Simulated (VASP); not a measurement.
# AlCo (Pm-3m) in VASP: further runs, part 2 of 2

VASP 6.6.1. The steps go on from the part before.

## Step 4: Xc static, LDA, collinear spin, ferromagnetic start

POSCAR.step1

```
AlCo
1.0
    2.8473199088      0.0000000000      0.0000000000
    0.0000000000      2.8473199088      0.0000000000
    0.0000000000      0.0000000000      2.8473199088
Co Al
1 1
Direct
    0.5000000000      0.5000000000      0.5000000000
    0.0000000000      0.0000000000      0.0000000000
```

POSCAR.step2

```
AlCo
1.0
    2.8194032100      0.0000000000      0.0000000000
    0.0000000000      2.8194032100      0.0000000000
    0.0000000000      0.0000000000      2.8194032100
Co Al
1 1
Direct
    0.5000000000      0.5000000000      0.5000000000
    0.0102388700      0.0102388700      0.0102388700
```

INCAR

```
PREC     = Accurate       # precision mode
ENCUT    = 520            # plane-wave cutoff, eV
EDIFF    = 1E-7           # SCF threshold, eV
ISMEAR   = 1              # smearing method
SIGMA    = 0.1            # smearing width, eV
LREAL    = F              # projectors in reciprocal space
LASPH    = T              # aspherical terms in the spheres
GGA_COMPAT= F            
ALGO     = Normal         # electronic algorithm
NELM     = 150            # most SCF steps
ISIF     = 2              # what is computed and relaxed
LWAVE    = F              # write WAVECAR
LCHARG   = F              # write CHGCAR
ISPIN    = 2              # spin polarisation
MAGMOM   = 2 0            # initial moments
LORBIT   = 11             # projections on sites
LMAXMIX  = 4              # l up to which the mixer works
GGA      = CA             # functional
VOSKOWN  = 1            
NBANDS   = 17             # bands
KPAR     = 2
```

KPOINTS

```
k-points
0
Gamma
  11 11 11
```

Potentials or basis: VASP PAW LDA potentials, release 64 (Co, Al).

On the command line:

```bash
$ cat potpaw_LDA.64/Co/POTCAR potpaw_LDA.64/Al/POTCAR > POTCAR
$ cp POSCAR.step1 POSCAR
$ mpirun -np 2 vasp_std > vasp.out
$ rm WAVECAR CHG
$ cp POSCAR.step2 POSCAR
$ mpirun -np 2 vasp_std > vasp.out
```

OUTCAR:

```text
PREC = Accurate
   ENCUT = 520
   EDIFF = 1E-7
   ISMEAR = 1
   LREAL = F
   LASPH = T
   NELM = 150
   ISIF = 2
   ISPIN = 2
   LORBIT = 11
   GGA = CA

 ion  position               nearest neighbor table
   1  0.500  0.500  0.500-   2 2.39   2 2.43   2 2.43   2 2.43   2 2.46   2 2.46   2 2.46   2 2.49

   2  0.010  0.010  0.010-   1 2.39   1 2.43   1 2.43   1 2.43   1 2.46   1 2.46   1 2.46   1 2.49

  LATTYP: Found a simple cubic cell.
 ALAT       =     2.8194032100

  Lattice vectors:

 A1 = (   2.8194032100,   0.0000000000,   0.0000000000)
 A2 = (   0.0000000000,   2.8194032100,   0.0000000000)
 A3 = (   0.0000000000,   0.0000000000,   2.8194032100)

Analysis of symmetry for initial positions (statically):
=====================================================================
 Subroutine PRICEL returns:
 Original cell was already a primitive cell.

 Routine SETGRP: Setting up the symmetry group for a
 simple cubic supercell.

 Subroutine GETGRP returns: Found  6 space group operations
[... 681 lines left out ...]

 k-point     1 :       0.0000    0.0000    0.0000
  band No.  band energies     occupation
      1      -0.4918      1.00000
      2       7.6005      1.00000
      3       7.6005      1.00000
      4       9.8856      1.00000
      5       9.8900      1.00000
      6       9.8900      1.00000
[... 459 lines left out ...]
      6       9.7415      1.00000
[... 9 lines left out ...]
     16      32.2448      0.00000
     17      34.3370      0.00000

 [... further k-points ...]
[... 5 lines left out ...]
  --------------------------------------------------------------------------------------
  -------------------------------------------------------------------------------------
  Total       -0.6786480     -0.6786480     -0.6786480      0.0220014      0.0220014      0.0220014
  in kB      -48.5158451    -48.5158451    -48.5158451      1.5728580      1.5728580      1.5728580
  external PRESSURE =     -48.5158451 kB  Pullay stress =       0.0000000 kB

 VOLUME and BASIS-vectors are now :
 -----------------------------------------------------------------------------
  energy-cutoff  :      520.00
  volume of cell :       22.41
      direct lattice vectors                 reciprocal lattice vectors
     2.819403210  0.000000000  0.000000000     0.354684990  0.000000000  0.000000000
     0.000000000  2.819403210  0.000000000     0.000000000  0.354684990  0.000000000
     0.000000000  0.000000000  2.819403210     0.000000000  0.000000000  0.354684990

 POSITION                                       TOTAL-FORCE (eV/Angst)
 -----------------------------------------------------------------------------------
      1.40970      1.40970      1.40970         0.216238      0.216238      0.216238
      0.02887      0.02887      0.02887        -0.216238     -0.216238     -0.216238
 -----------------------------------------------------------------------------------
    total drift:                                0.000033      0.000033      0.000033

  FREE ENERGIE OF THE ION-ELECTRON SYSTEM (eV)
  ---------------------------------------------------
  free  energy   TOTEN  =       -13.6879384845 eV

  energy  without entropy=      -13.6873616164  energy(sigma->0) =      -13.68774620

 total charge

# of ion       s       p       d       tot
------------------------------------------
    1        0.449   0.530   7.559   8.538
    2        0.404   0.448   0.000   0.852
--------------------------------------------------
tot          0.853   0.978   7.559   9.391

 magnetization (x)

# of ion       s       p       d       tot
------------------------------------------
    1       -0.000   0.000   0.000   0.000
    2       -0.000   0.000   0.000  -0.000
--------------------------------------------------
tot         -0.000   0.000   0.000   0.000
```

OUTCAR.step1:

```text
PREC = Accurate
   ENCUT = 520
   EDIFF = 1E-7
   ISMEAR = 1
   LREAL = F
   LASPH = T
   NELM = 150
   ISIF = 2
[... 1220 lines left out ...]

  energy  without entropy=      -13.6647148531  energy(sigma->0) =      -13.66492340

 total charge

# of ion       s       p       d       tot
------------------------------------------
    1        0.437   0.505   7.538   8.479
    2        0.400   0.434   0.000   0.834
--------------------------------------------------
tot          0.837   0.939   7.538   9.314

 magnetization (x)

# of ion       s       p       d       tot
------------------------------------------
    1        0.000   0.000   0.001   0.001
    2       -0.000  -0.000   0.000  -0.000
--------------------------------------------------
tot         -0.000   0.000   0.001   0.001
```

OSZICAR.step1:

```text
N       E                     dE             d eps       ncg     rms          rms(c)
DAV:   1     0.375518932103E+02    0.37552E+02   -0.49197E+03  3888   0.752E+02
DAV:   2    -0.127509169643E+02   -0.50303E+02   -0.44618E+02  4294   0.152E+02
DAV:   3    -0.148432799920E+02   -0.20924E+01   -0.20516E+01  4559   0.331E+01
DAV:   4    -0.148712765161E+02   -0.27997E-01   -0.27974E-01  4728   0.341E+00
DAV:   5    -0.148720365673E+02   -0.76005E-03   -0.76001E-03  4768   0.604E-01    0.133E+01
DAV:   6    -0.175474023024E+02   -0.26754E+01   -0.44678E+01  4249   0.724E+01    0.170E+01
DAV:   7    -0.136985934473E+02    0.38488E+01   -0.24563E+01  4361   0.468E+01    0.252E+00
DAV:   8    -0.136808263494E+02    0.17767E-01   -0.16037E-01  4676   0.258E+00    0.135E+00
DAV:   9    -0.136659984889E+02    0.14828E-01   -0.34740E-02  4822   0.126E+00    0.666E-01
DAV:  10    -0.136651177880E+02    0.88070E-03   -0.56383E-04  4523   0.185E-01    0.193E-01
DAV:  11    -0.136650304653E+02    0.87323E-04   -0.11533E-04  4627   0.830E-02    0.938E-02
DAV:  12    -0.136650319578E+02   -0.14925E-05   -0.69956E-05  5260   0.629E-02    0.303E-02
DAV:  13    -0.136650277309E+02    0.42269E-05   -0.14221E-06  4596   0.823E-03    0.780E-03
DAV:  14    -0.136650276722E+02    0.58697E-07   -0.49525E-07  4386   0.639E-03
   1 F= -.13665028E+02 E0= -.13664923E+02  d E =-.312819E-03  mag=     0.0004
```

Wall time 47 s (2 MPI ranks of Intel Xeon Platinum 8488C (Sapphire Rapids), shared host); peak memory 0.18 GiB.

Results:

```
Free energy                                           : -13.6879 eV
Pressure                                              : -4.9 GPa
Largest force                                         : 0.375 eV/Å
Band gap on the k mesh                                : none (metal or under the smearing width)
Net moment                                            : 0.00 μB per cell
Valence electrons inside the program's atomic spheres : Co 8.54; Al 0.85
```

Forces on the atoms (eV/Å):
```
Co   0.216  0.216  0.216
Al  -0.216 -0.216 -0.216
```

Caveat: the starting moments collapsed, and a magnetic state may lie lower.

## Step 5: Xc static, PW91, collinear spin, ferromagnetic start

POSCAR.step1 is that of step 4.

POSCAR.step2 is that of step 4.

Changes to INCAR since step 4:

```diff
@@ -17,4 +17,4 @@
 LMAXMIX  = 4              # l up to which the mixer works
-GGA      = CA             # functional
-VOSKOWN  = 1            
+GGA      = 91             # functional
+VOSKOWN  = 0            
 NBANDS   = 17             # bands
```

KPOINTS is that of step 4.

Potentials or basis: VASP PAW PBE potentials, release 64 (Co, Al).

On the command line:

```bash
$ cat potpaw_PBE.64/Co/POTCAR potpaw_PBE.64/Al/POTCAR > POTCAR
$ cp POSCAR.step1 POSCAR
$ mpirun -np 2 vasp_std > vasp.out
$ rm WAVECAR CHG
$ cp POSCAR.step2 POSCAR
$ mpirun -np 2 vasp_std > vasp.out
```

OUTCAR:

```text
PREC = Accurate
   ENCUT = 520
   EDIFF = 1E-7
   ISMEAR = 1
   LREAL = F
   LASPH = T
   NELM = 150
   ISIF = 2
   ISPIN = 2
   LORBIT = 11
   GGA = 91

 ion  position               nearest neighbor table
   1  0.500  0.500  0.500-   2 2.39   2 2.43   2 2.43   2 2.43   2 2.46   2 2.46   2 2.46   2 2.49

   2  0.010  0.010  0.010-   1 2.39   1 2.43   1 2.43   1 2.43   1 2.46   1 2.46   1 2.46   1 2.49

  LATTYP: Found a simple cubic cell.
 ALAT       =     2.8194032100

  Lattice vectors:

[... 1185 lines left out ...]
  external PRESSURE =      67.4864429 kB  Pullay stress =       0.0000000 kB

 VOLUME and BASIS-vectors are now :
 -----------------------------------------------------------------------------
  energy-cutoff  :      520.00
  volume of cell :       22.41
      direct lattice vectors                 reciprocal lattice vectors
     2.819403210  0.000000000  0.000000000     0.354684990  0.000000000  0.000000000
     0.000000000  2.819403210  0.000000000     0.000000000  0.354684990  0.000000000
     0.000000000  0.000000000  2.819403210     0.000000000  0.000000000  0.354684990

 POSITION                                       TOTAL-FORCE (eV/Angst)
 -----------------------------------------------------------------------------------
      1.40970      1.40970      1.40970         0.234788      0.234788      0.234788
      0.02887      0.02887      0.02887        -0.234788     -0.234788     -0.234788
 -----------------------------------------------------------------------------------
    total drift:                                0.000028      0.000028      0.000028

  FREE ENERGIE OF THE ION-ELECTRON SYSTEM (eV)
  ---------------------------------------------------
  free  energy   TOTEN  =       -11.9092626196 eV

  energy  without entropy=      -11.9084423116  energy(sigma->0) =      -11.90898918

 total charge

# of ion       s       p       d       tot
------------------------------------------
    1        0.446   0.535   7.544   8.525
    2        0.397   0.443   0.000   0.841
--------------------------------------------------
tot          0.844   0.978   7.544   9.366

 magnetization (x)

# of ion       s       p       d       tot
------------------------------------------
    1       -0.000   0.000   0.000   0.000
    2       -0.000  -0.000   0.000  -0.000
--------------------------------------------------
tot         -0.000  -0.000   0.000   0.000
```

OUTCAR.step1:

```text
PREC = Accurate
   ENCUT = 520
   EDIFF = 1E-7
   ISMEAR = 1
   LREAL = F
   LASPH = T
   NELM = 150
   ISIF = 2
[... 1220 lines left out ...]

  energy  without entropy=      -11.9338070002  energy(sigma->0) =      -11.93423244

 total charge

# of ion       s       p       d       tot
------------------------------------------
    1        0.434   0.509   7.522   8.466
    2        0.393   0.429   0.000   0.822
--------------------------------------------------
tot          0.828   0.938   7.522   9.288

 magnetization (x)

# of ion       s       p       d       tot
------------------------------------------
    1       -0.000   0.000   0.000   0.000
    2       -0.000  -0.000   0.000  -0.000
--------------------------------------------------
tot         -0.000  -0.000   0.000   0.000
```

It took 79 s on 2 MPI ranks of Intel Xeon Platinum 8488C (Sapphire Rapids), shared host; peak memory 0.19 GiB.

What came out:

- Free energy: -11.9093 eV
- Pressure: 6.7 GPa
- Largest force: 0.407 eV/Å
- Band gap on the k mesh: none (metal or under the smearing width)
- Net moment: 0.00 μB per cell
- Valence electrons inside the program's atomic spheres: Co 8.53; Al 0.84

Forces on the atoms (eV/Å):
```
Co   0.235  0.235  0.235
Al  -0.235 -0.235 -0.235
```

Caveat: the starting moments collapsed, and a magnetic state may lie lower; the PAW data sets were made with another functional, which shifts forces and pressure a little.
